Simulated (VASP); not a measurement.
# YZn (Fm-3m) in VASP: further runs

Runs on YZn. Level: r2SCAN. Tasks: single point.

Everything below comes from runs of VASP 6.6.1. Logs are shortened: lines on timing, memory, paths and dates and some standing lists are left out, and cuts for length are marked.

### 1 The crystal as given

The structure is cubic, space group Fm-3m (No. 225). Conventional cell: a = 5.926 Å, b = 5.926 Å, c = 5.926 Å, α = 90.00°, β = 90.00°, γ = 90.00°. Y (site symmetry m-3m) has 6 Zn at 2.96 Å as nearest neighbours. Around Zn (site symmetry m-3m) lie 6 Y at 2.96 Å.

The cell comes from a database or a generator and needn't be the stable form of this composition.

### 2 Single point, r2SCAN

The input, POSCAR:

```
YZn
1.0
    0.0000000000      2.9629870000      2.9629870000
    2.9629870000      0.0000000000      2.9629870000
    2.9629870000      2.9629870000      0.0000000000
Y Zn
1 1
Direct
    0.0000000000      0.0000000000      0.0000000000
    0.5000000000      0.5000000000      0.5000000000
```

The input, INCAR.step1:

```
SYSTEM = YZn
ALGO     = Normal         ! electronic algorithm
EDIFF    = 1E-4           ! SCF threshold, eV
ENCUT    = 520            ! plane-wave cutoff, eV
GGA      = PE             ! functional
ISMEAR   = -1             ! smearing method
LASPH    = .True.         ! aspherical terms in the spheres
LCHARG   = .False.        ! write CHGCAR
LREAL    = .False.        ! projectors in reciprocal space
LWAVE    = .True.         ! write WAVECAR
NBANDS   = 18             ! bands
NELM     = 100            ! most SCF steps
PREC     = Accurate       ! precision mode
SIGMA    = 0.1            ! smearing width, eV
```

The input, INCAR.step2:

```
SYSTEM = YZn
ALGO     = Normal         ! electronic algorithm
EDIFF    = 1E-6           ! SCF threshold, eV
ENCUT    = 520            ! plane-wave cutoff, eV
ISIF     = 2              ! what is computed and relaxed
ISMEAR   = -1             ! smearing method
ISTART   = 1            
LASPH    = .True.         ! aspherical terms in the spheres
LCHARG   = .False.        ! write CHGCAR
LMIXTAU  = .True.       
LREAL    = .False.        ! projectors in reciprocal space
LWAVE    = .False.        ! write WAVECAR
METAGGA  = R2SCAN         ! meta-GGA
NBANDS   = 18             ! bands
NELM     = 100            ! most SCF steps
PREC     = Accurate       ! precision mode
SIGMA    = 0.1            ! smearing width, eV
```

The input, KPOINTS:

```
k-points
0
Gamma
  8 8 8
  0 0 0
```

Potentials or basis: VASP PAW PBE potentials, release 64 (Y_sv, Zn).

Command:

```bash
cat potpaw_PBE.64/Y_sv/POTCAR potpaw_PBE.64/Zn/POTCAR > POTCAR
cp INCAR.step1 INCAR
mpirun -np 1 vasp_std > vasp.out
cp INCAR.step2 INCAR
mpirun -np 1 vasp_std > vasp.out
```

OUTCAR:

```text
SYSTEM = YZn
   EDIFF = 1E-6
   ENCUT = 520
   ISIF = 2
   ISMEAR = -1
   ISTART = 1
   LASPH = .True.
   LREAL = .False.
   METAGGA = R2SCAN
   NELM = 100
   PREC = Accurate

 ion  position               nearest neighbor table
   1  0.000  0.000  0.000-   2 2.96   2 2.96   2 2.96   2 2.96   2 2.96   2 2.96
   2  0.500  0.500  0.500-   1 2.96   1 2.96   1 2.96   1 2.96   1 2.96   1 2.96

  LATTYP: Found a face centered cubic cell.
 ALAT       =     5.9259740000

  Lattice vectors:

 A1 = (   0.0000000000,   2.9629870000,   2.9629870000)
 A2 = (   2.9629870000,   0.0000000000,   2.9629870000)
 A3 = (   2.9629870000,   2.9629870000,   0.0000000000)

Analysis of symmetry for initial positions (statically):
=====================================================================
 Subroutine PRICEL returns:
 Original cell was already a primitive cell.

 Routine SETGRP: Setting up the symmetry group for a
 face centered cubic supercell.

 Subroutine GETGRP returns: Found 48 space group operations
 (whereof 48 operations were pure point group operations)
 out of a pool of 48 trial point group operations.

The static configuration has the point symmetry O_h .

Analysis of symmetry for dynamics (positions and initial velocities):
=====================================================================
 Subroutine PRICEL returns:
 Original cell was already a primitive cell.

 Routine SETGRP: Setting up the symmetry group for a
 face centered cubic supercell.

 Subroutine GETGRP returns: Found 48 space group operations
 (whereof 48 operations were pure point group operations)
 out of a pool of 48 trial point group operations.

The dynamic configuration has the point symmetry O_h .

 Subroutine INISYM returns: Found 48 space group operations
 (whereof 48 operations are pure point group operations),
 and found     1 'primitive' translations

----------------------------------------------------------------------------------------

                                     Primitive cell

  volume of cell :      52.0259

  direct lattice vectors                    reciprocal lattice vectors
     0.000000000  2.962987000  2.962987000    -0.168748631  0.168748631  0.168748631
     2.962987000  0.000000000  2.962987000     0.168748631 -0.168748631  0.168748631
     2.962987000  2.962987000  0.000000000     0.168748631  0.168748631 -0.168748631

  length of vectors
     4.190296401  4.190296401  4.190296401     0.292281203  0.292281203  0.292281203

  position of ions in fractional coordinates (direct lattice)
     0.000000000  0.000000000  0.000000000
     0.500000000  0.500000000  0.500000000

  ion indices of the primitive-cell ions
   primitive index   ion index
                 1           1
                 2           2

----------------------------------------------------------------------------------------

 KPOINTS: k-points

Automatic generation of k-mesh.
 Grid dimensions read from file:
 generate k-points for:    8    8    8

 Generating k-lattice:

  Cartesian coordinates                     Fractional coordinates (reciprocal lattice)
    -0.021093579  0.021093579  0.021093579     0.125000000  0.000000000  0.000000000
     0.021093579 -0.021093579  0.021093579     0.000000000  0.125000000  0.000000000
     0.021093579  0.021093579 -0.021093579     0.000000000  0.000000000  0.125000000

  Length of vectors
     0.036535150  0.036535150  0.036535150

  Shift w.r.t. Gamma in fractional coordinates (k-lattice)
     0.000000000  0.000000000  0.000000000

 Subroutine IBZKPT returns following result:
 ===========================================

 Found     29 irreducible k-points:

 Following reciprocal coordinates:
            Coordinates               Weight
  0.000000  0.000000  0.000000      1.000000
  0.125000  0.000000  0.000000      8.000000
  0.250000  0.000000  0.000000      8.000000
  0.375000  0.000000  0.000000      8.000000
  0.500000  0.000000  0.000000      4.000000
  0.125000  0.125000  0.000000      6.000000
[... 16 lines left out ...]
  0.500000  0.250000  0.125000     48.000000
 -0.375000  0.250000  0.125000     24.000000
 [... further k-points ...]
   k-points           NKPTS =     29   k-points in BZ     NKDIM =     29   number of bands    NBANDS=     18
   number of dos      NEDOS =    301   number of ions     NIONS =      2
   total plane-waves  NPLWV =  32768
   dimension x,y,z NGX =    32 NGY =   32 NGZ =   32
   dimension x,y,z NGXF=    64 NGYF=   64 NGZF=   64
   ions per type =               1   1
   NGX,Y,Z   is equivalent  to a cutoff of  12.70, 12.70, 12.70 a.u.
   NGXF,Y,Z  is equivalent  to a cutoff of  25.39, 25.39, 25.39 a.u.
 SYSTEM =  YZn
   PREC   = accura    normal or accurate (medium, high low for compatibility)
   ISTART =      1    job   : 0-new  1-cont  2-samecut
   ICHARG =      0    charge: 1-file 2-atom 10-const
   ISPIN  =      1    spin polarized calculation?
   LNONCOLLINEAR =      F non collinear calculations
   LSORBIT =      F    spin-orbit coupling
   LASPH  =      T    aspherical Exc in radial PAW
   ENCUT  =  520.0 eV  38.22 Ry    6.18 a.u.   7.79  7.79  7.79*2*pi/ulx,y,z
   NELM   =    100;   NELMIN=  2; NELMDL=  0     # of ELM steps
   EDIFF  = 0.1E-05   stopping-criterion for ELM
   LREAL  =      F    real-space projection
   EDIFFG = 0.1E-04   stopping-criterion for IOM
   NSW    =      0    number of steps for IOM
   IBRION =     -1    ionic relax: 0-MD 1-quasi-New 2-CG
   NFREE  =      0    steps in history (QN), initial steepest desc. (CG)
   ISIF   =      2    stress and relaxation
   ISYM   =      2    0-nonsym 1-usesym 2-fastsym
   POTIM  = 0.5000    time-step for ionic-motion
   TEBEG  =    0.0;   TEEND  =   0.0 temperature during run
   PSTRESS=    0.0 pullay stress
   NELECT =      23.0000    total number of electrons
   NUPDOWN=      -1.0000    fix difference up-down
   EMIN   =  10.00;   EMAX   =-10.00  energy-range for DOS
   EFERMI =   0.00;   METHOD = LEGACY
   ISMEAR =    -1;   SIGMA  =   0.10  broadening in eV -4-tet -1-fermi 0-gaus
   EFERMI_NEDOS =   21; number of points for ismear=-14 and -15
   IALGO  =     38    algorithm
   IMIX   =      4    mixing-type and parameters
     AMIX     =   0.40;   BMIX     =  1.00
     AMIX_MAG =   1.60;   BMIX_MAG =  1.00
  volume/ion in A,a.u.               =      26.01       175.54
  Fermi-wavevector in a.u.,A,eV,Ry     =   1.247128  2.356730 21.161526  1.555328
  Thomas-Fermi vector in A             =   2.381274
   LORBIT       =      0    0 simple, 1 ext, 2 COOP (PROOUT), +10 PAW based schemes
   METAGGA = R2SCAN    functional components
   LHFCALC =     F    Hartree Fock is set to
   AEXX    =    0.0000 exact exchange contribution
   IVDW    =     0    specifies the selected vdW correction
   LEPSILON=     F    determine dielectric tensor
   LRPA    =     F    only Hartree local field effects (RPA)
 non-spin polarized calculation
  energy-cutoff  :      520.00
  volume of cell :       52.03
 maximum number of plane-waves:      1424
   NGX = 15   NGY = 15   NGZ = 15

 number of electron      22.9999986 magnetization

 Free energy of the ion-electron system (eV)
  ---------------------------------------------------
  ext. energy  EPLUGINS =         0.00000000
  ---------------------------------------------------
  free energy    TOTEN  =       -29.44011355 eV

  energy without entropy =      -29.38235720  energy(sigma->0) =      -29.41123538

 E-fermi :   2.3773     XC(G=0): -10.4831

 val. band max:        2.3443470381   @ k =   0.5000   0.1250   0.0000
 cond. band min:       2.3811221553   @ k =  -0.2500   0.5000   0.2500
 fundamental gap:      0.0367751171
 Fermi energy:         2.3772882703

 k-point     1 :       0.0000    0.0000    0.0000
  band No.  band energies     occupation
      1     -42.1278      2.00000
      2     -21.3778      2.00000
      3     -21.3778      2.00000
      4     -21.3778      2.00000
      5      -5.2028      2.00000
      6      -5.2028      2.00000
[... 10 lines left out ...]
     17       7.4557      0.00000
     18       7.4557      0.00000

 k-point     2 :       0.1250    0.0000    0.0000
  band No.  band energies     occupation
      1     -42.1264      2.00000
      2     -21.3990      2.00000
      3     -21.3809      2.00000
      4     -21.3809      2.00000
      5      -5.1873      2.00000
      6      -5.1873      2.00000
[... 10 lines left out ...]
     17       8.4029      0.00000
     18       8.4031      0.00000

 k-point     3 :       0.2500    0.0000    0.0000
  band No.  band energies     occupation
      1     -42.1231      2.00000
      2     -21.4495      2.00000
      3     -21.3886      2.00000
      4     -21.3886      2.00000
      5      -5.1503      2.00000
      6      -5.1502      2.00000
[... 10 lines left out ...]
     17      10.0603      0.00000
     18      10.0604      0.00000

 k-point     4 :       0.3750    0.0000    0.0000
  band No.  band energies     occupation
      1     -42.1198      2.00000
      2     -21.4993      2.00000
      3     -21.3961      2.00000
      4     -21.3961      2.00000
      5      -5.1152      2.00000
      6      -5.1152      2.00000
[... 10 lines left out ...]
     17       9.1044      0.00000
     18      11.2012      0.00000

 k-point     5 :       0.5000    0.0000    0.0000
  band No.  band energies     occupation
      1     -42.1184      2.00000
      2     -21.5197      2.00000
      3     -21.3993      2.00000
      4     -21.3993      2.00000
      5      -5.1056      2.00000
      6      -5.1017      2.00000
[... 10 lines left out ...]
     17       8.1959      0.00000
     18      10.9346      0.00000

 k-point     6 :       0.1250    0.1250    0.0000
  band No.  band energies     occupation
      1     -42.1260      2.00000
      2     -21.3992      2.00000
      3     -21.3852      2.00000
      4     -21.3852      2.00000
      5      -5.1957      2.00000
      6      -5.1766      2.00000
[... 307 lines left out ...]
 k-point    21 :       0.5000    0.5000    0.0000
  band No.  band energies     occupation
      1     -42.1156      2.00000
      2     -21.5035      2.00000
      3     -21.4278      2.00000
      4     -21.4278      2.00000
      5      -5.2025      2.00000
      6      -5.1768      2.00000
[... 10 lines left out ...]
     17       6.6597      0.00000
     18       7.5836      0.00000

 k-point    22 :       0.3750    0.2500    0.1250
  band No.  band energies     occupation
      1     -42.1207      2.00000
      2     -21.4619      2.00000
      3     -21.4122      2.00000
      4     -21.3973      2.00000
      5      -5.1652      2.00000
      6      -5.1381      2.00000
[... 10 lines left out ...]
     17       8.0697      0.00000
     18      10.1505      0.00000

 k-point    23 :       0.5000    0.2500    0.1250
  band No.  band energies     occupation
      1     -42.1181      2.00000
      2     -21.4877      2.00000
      3     -21.4276      2.00000
      4     -21.4059      2.00000
      5      -5.1465      2.00000
      6      -5.1195      2.00000
[... 10 lines left out ...]
     17       8.4387      0.00000
     18       9.5771      0.00000

 k-point    24 :      -0.3750    0.2500    0.1250
  band No.  band energies     occupation
      1     -42.1170      2.00000
      2     -21.4986      2.00000
      3     -21.4327      2.00000
      4     -21.4103      2.00000
      5      -5.1345      2.00000
      6      -5.1046      2.00000
[... 10 lines left out ...]
     17       9.0880      0.00000
     18       9.1335      0.00000

 [... further k-points ...]
[... 5 lines left out ...]
  --------------------------------------------------------------------------------------
  -------------------------------------------------------------------------------------
  Total       -0.2578883     -0.2578883     -0.2578883     -0.0000000     -0.0000000     -0.0000000
  in kB       -7.9418726     -7.9418726     -7.9418726     -0.0000000     -0.0000000     -0.0000000
  external PRESSURE =      -7.9418726 kB  Pullay stress =       0.0000000 kB

 VOLUME and BASIS-vectors are now :
 -----------------------------------------------------------------------------
  energy-cutoff  :      520.00
  volume of cell :       52.03
      direct lattice vectors                 reciprocal lattice vectors
     0.000000000  2.962987000  2.962987000    -0.168748631  0.168748631  0.168748631
     2.962987000  0.000000000  2.962987000     0.168748631 -0.168748631  0.168748631
     2.962987000  2.962987000  0.000000000     0.168748631  0.168748631 -0.168748631

 POSITION                                       TOTAL-FORCE (eV/Angst)
 -----------------------------------------------------------------------------------
      0.00000      0.00000      0.00000        -0.000000      0.000000      0.000000
      2.96299      2.96299      2.96299         0.000000     -0.000000     -0.000000
 -----------------------------------------------------------------------------------
    total drift:                                0.000000     -0.000000      0.000000

  FREE ENERGIE OF THE ION-ELECTRON SYSTEM (eV)
  ---------------------------------------------------
  free  energy   TOTEN  =       -29.4401135509 eV

  energy  without entropy=      -29.3823572027  energy(sigma->0) =      -29.41123538
```

Run time: 66 s. Hardware: 1 thread of AMD EPYC 9R45 (Zen 5), shared host; peak memory 0.19 GiB.

What came out:

- Free energy: -29.4401 eV
- Pressure: -0.8 GPa
- Band gap on the k mesh: none (metal or under the smearing width)

Caveat: the PAW data sets were made with another functional, which shifts forces and pressure a little.

### 3 Single point, r2SCAN

Edit POSCAR of step 2 so:

```diff
@@ -9,2 +9,2 @@
     0.0000000000      0.0000000000      0.0000000000
-    0.5000000000      0.5000000000      0.5000000000
+    0.4831251369      0.5168748631      0.4831251369
```

The input, INCAR.step1:

```
SYSTEM = YZn
  PREC = Accurate
  ENCUT = 520
  ISMEAR = -1
  SIGMA = 0.1
  LREAL = .FALSE.
  LASPH = .TRUE.
  NELM = 100
  NBANDS = 18
  GGA = PE
  ALGO = Normal
  EDIFF = 1E-4
  LWAVE = .TRUE.
  LCHARG = .FALSE.
```

The input, INCAR.step2:

```
SYSTEM = YZn
  PREC = Accurate
  ENCUT = 520
  EDIFF = 1E-6
  ISMEAR = -1
  SIGMA = 0.1
  LREAL = .FALSE.
  LASPH = .TRUE.
  NELM = 100
  ALGO = Normal
  ISIF = 2
  LWAVE = .FALSE.
  LCHARG = .FALSE.
  METAGGA = R2SCAN
  LMIXTAU = .TRUE.
  NBANDS = 18
  ISTART = 1
```

The input, KPOINTS:

```
Automatic mesh
0
G
  8 8 8
  0 0 0
```

Potentials or basis: VASP PAW PBE potentials, release 64 (Y_sv, Zn).

Command:

```bash
cat potpaw_PBE.64/Y_sv/POTCAR potpaw_PBE.64/Zn/POTCAR > POTCAR
cp INCAR.step1 INCAR
mpirun -np 1 vasp_std > vasp.out
cp INCAR.step2 INCAR
mpirun -np 1 vasp_std > vasp.out
```

Wall time 1.8 min (1 thread of AMD EPYC 9R45 (Zen 5), shared host); peak memory 0.21 GiB.

The run converged. Its results:

```yaml
Free_energy: -29.4242 eV
Pressure: -0.7 GPa
Largest_force: 0.321 eV/Å
Band_gap_on_the_k_mesh: none (metal or under the smearing width)
```

Forces on the atoms (eV/Å):
```
Y    0.000 -0.321  0.000
Zn   0.000  0.321  0.000
```

Stress tensor (GPa, compression positive):
```
-0.88  0.00  0.00
 0.00 -0.22  0.00
 0.00  0.00 -0.88
```

Levels at points of the mesh, in eV from the Fermi level:
```
           k point  band 9  band 10  band 11  band 12  band 13  band 14  band 15  band 16
(0.00, 0.00, 0.00)   -7.50    -6.88     1.81     1.81     1.84     2.83     2.88     5.11
(0.50, 0.00, 0.00)   -7.42    -3.84    -2.87     0.18     0.19     3.73     3.74     4.49
(0.50, 0.50, 0.00)   -7.39    -4.44    -1.10     0.06     2.42     2.47     3.76     4.28
(0.50, 0.00, 0.50)   -7.40    -4.44    -1.10     0.09     2.44     2.44     3.74     4.28
```

Caveat: the PAW data sets were made with another functional, which shifts forces and pressure a little.

(Part 1 of 2 ends here.)
